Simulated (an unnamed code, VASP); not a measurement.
**Ag3Sb: VASP beside the unnamed code**

File INCAR:

```
SYSTEM = Ag3Sb
PREC     = Accurate       ! precision mode
ENCUT    = 520            ! plane-wave cutoff, eV
EDIFF    = 1E-7           ! SCF threshold, eV
ISMEAR   = 0              ! smearing method
SIGMA    = 0.1            ! smearing width, eV
LREAL    = .False.        ! projectors in reciprocal space
LASPH    = .True.         ! aspherical terms in the spheres
NELM     = 100            ! most SCF steps
ALGO     = Fast           ! electronic algorithm
ISIF     = 2              ! what is computed and relaxed
LWAVE    = .False.        ! write WAVECAR
LCHARG   = .True.         ! write CHGCAR
GGA      = PE             ! functional
LELF     = .True.         ! ELF
LVHAR    = .True.       
NBANDS   = 27             ! bands
```

The input KPOINTS:

```
regular mesh
0
Gamma
  10 10 10
  0 0 0
```

POSCAR

```
Ag3Sb
1.0
    4.4842490849      0.0000000000      0.0000000000
    0.0000000000      4.4842490849      0.0000000000
    0.0000000000      0.0000000000      4.4842490849
Sb Ag
1 3
Direct
    0.0000000000      0.0000000000      0.0000000000
    0.0000000000      0.5000000000      0.5000000000
    0.5000000000      0.0000000000      0.5000000000
    0.5000000000      0.5000000000      0.0000000000
```

Input for the unnamed code:

```yaml
crystal:
  lattice:
    - [4.4842490849, 0.0, 0.0]
    - [0.0, 4.4842490849, 0.0]
    - [0.0, 0.0, 4.4842490849]
  atoms:
    - { symbol: Sb, position: [0.0, 0.0, 0.0] }
    - { symbol: Ag, position: [0.0, 0.5, 0.5] }
    - { symbol: Ag, position: [0.5, 0.0, 0.5] }
    - { symbol: Ag, position: [0.5, 0.5, 0.0] }
basis:
  ecutwfc: 420
kpoints:
  mp_grid: { grid: [10, 10, 10] }
hamiltonian:
  xc: pbe
scf:
  occupations: { method: gaussian, width: 0.1 }
output:
  forces: true
  stress: true
  eigenvalues: true
```

Alike in both runs: task single point; functional PBE; k mesh 10 × 10 × 10; occupations gaussian, width 0.1 eV; no spin polarisation.

|  | VASP | unnamed code |
| --- | --- | --- |
| version | VASP 6.6.1 | unnamed code |
| potentials or method | VASP PAW PBE potentials, release 64 (Sb, Ag) | scalar-relativistic, plane waves, PAW |
| plane-wave cutoff (eV) | 520 | 420 |
| valence electrons in the cell | 38 | 72 |

The unnamed code gave:

```
gap on the k mesh at the Fermi level (eV) : none
pressure (GPa)                            : -7.3
```

Q: Which values does VASP return?

A: gap on the k mesh at the Fermi level (eV): none; pressure (GPa): -7.4.

A gap of «none» marks a metal or a gap that the smearing closes. The two sets of potentials don't hold the same shells in valence.

Spin-orbit coupling is left out, which matters for the levels of Sb.

Cost of the runs:

- unnamed code: 13 s of wall time on 1 thread (processor not recorded), started by `dft run input.yaml --threads 1 --pin off --max-ram 1331MiB --backend cpu --events-out ev --progress --plain --runs-dir out`.

Each run was timed once on a shared host, so it is rough. A run may also have computed things that aren't shown. The unnamed code was a development build. These times show the scale of the cost.
